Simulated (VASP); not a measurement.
Here is a VASP 6.6.1 calculation.

The input INCAR:

```
SYSTEM = TiNbB2
ALGO     = Normal         ! electronic algorithm
EDIFF    = 1E-6           ! SCF threshold, eV
EDIFFG   = -0.05          ! ionic threshold
ENCUT    = 600            ! plane-wave cutoff, eV
GGA      = CA             ! functional
IBRION   = 2              ! ionic algorithm
ISIF     = 3              ! what is computed and relaxed
ISMEAR   = 0              ! smearing method
LASPH    = .TRUE.         ! aspherical terms in the spheres
LCHARG   = .FALSE.        ! write CHGCAR
LREAL    = .FALSE.        ! projectors in reciprocal space
LWAVE    = .FALSE.        ! write WAVECAR
NELM     = 100            ! most SCF steps
NSW      = 100            ! ionic steps
PREC     = Accurate       ! precision mode
SIGMA    = 0.1            ! smearing width, eV
```

File KPOINTS:

```
k-points
0
G
  6 6 6
  0 0 0
```

POSCAR

```
TiNbB2
1.0
    3.1004604000      0.0000000000      0.0000000000
    0.0000000000      1.6483866800      4.3320958200
    0.0000000000     -1.6483866800      4.3320958200
Ti Nb B
1 1 2
Direct
    0.0000000000      0.1445118500      0.1445118500
    0.5000000000      0.8536045900      0.8536045900
    0.5000000000      0.5584113300      0.5584113300
    0.0000000000      0.4434722300      0.4434722300
```

Potentials or basis: VASP PAW LDA potentials, release 64 (Ti_sv, Nb_sv, B).

Command:

```sh
$ cat potpaw_LDA.64/Ti_sv/POTCAR potpaw_LDA.64/Nb_sv/POTCAR potpaw_LDA.64/B/POTCAR > POTCAR
$ mpirun -np 1 vasp_std > vasp.out
```

**Question.** What does it give for the relaxed cell?

**Answer.** a = 3.066 Å, b = 4.562 Å, c = 4.562 Å, α = 41.58°, β = 90.00°, γ = 90.00°.

**Question.** What does it give for the relaxed volume?

**Answer.** 10.59 Å³/atom.

**Question.** What does it give for the band gap on the k mesh?

**Answer.** None (metal or under the smearing width).

Forces on the atoms (eV/Å):
```
Ti   0.000  0.000  0.000
Nb   0.000  0.000 -0.008
B    0.000  0.000  0.027
B    0.000  0.000 -0.020
```

Caveat: the relaxation stopped at a loose force limit of 0.05 eV/Å, so its end isn't a converged minimum.

Run time: the LDA cell relaxation behind this (4 atoms in its input) needed 4.8 min on one MPI rank of AMD EPYC 7R13 (Zen 3). The host was shared with other jobs.
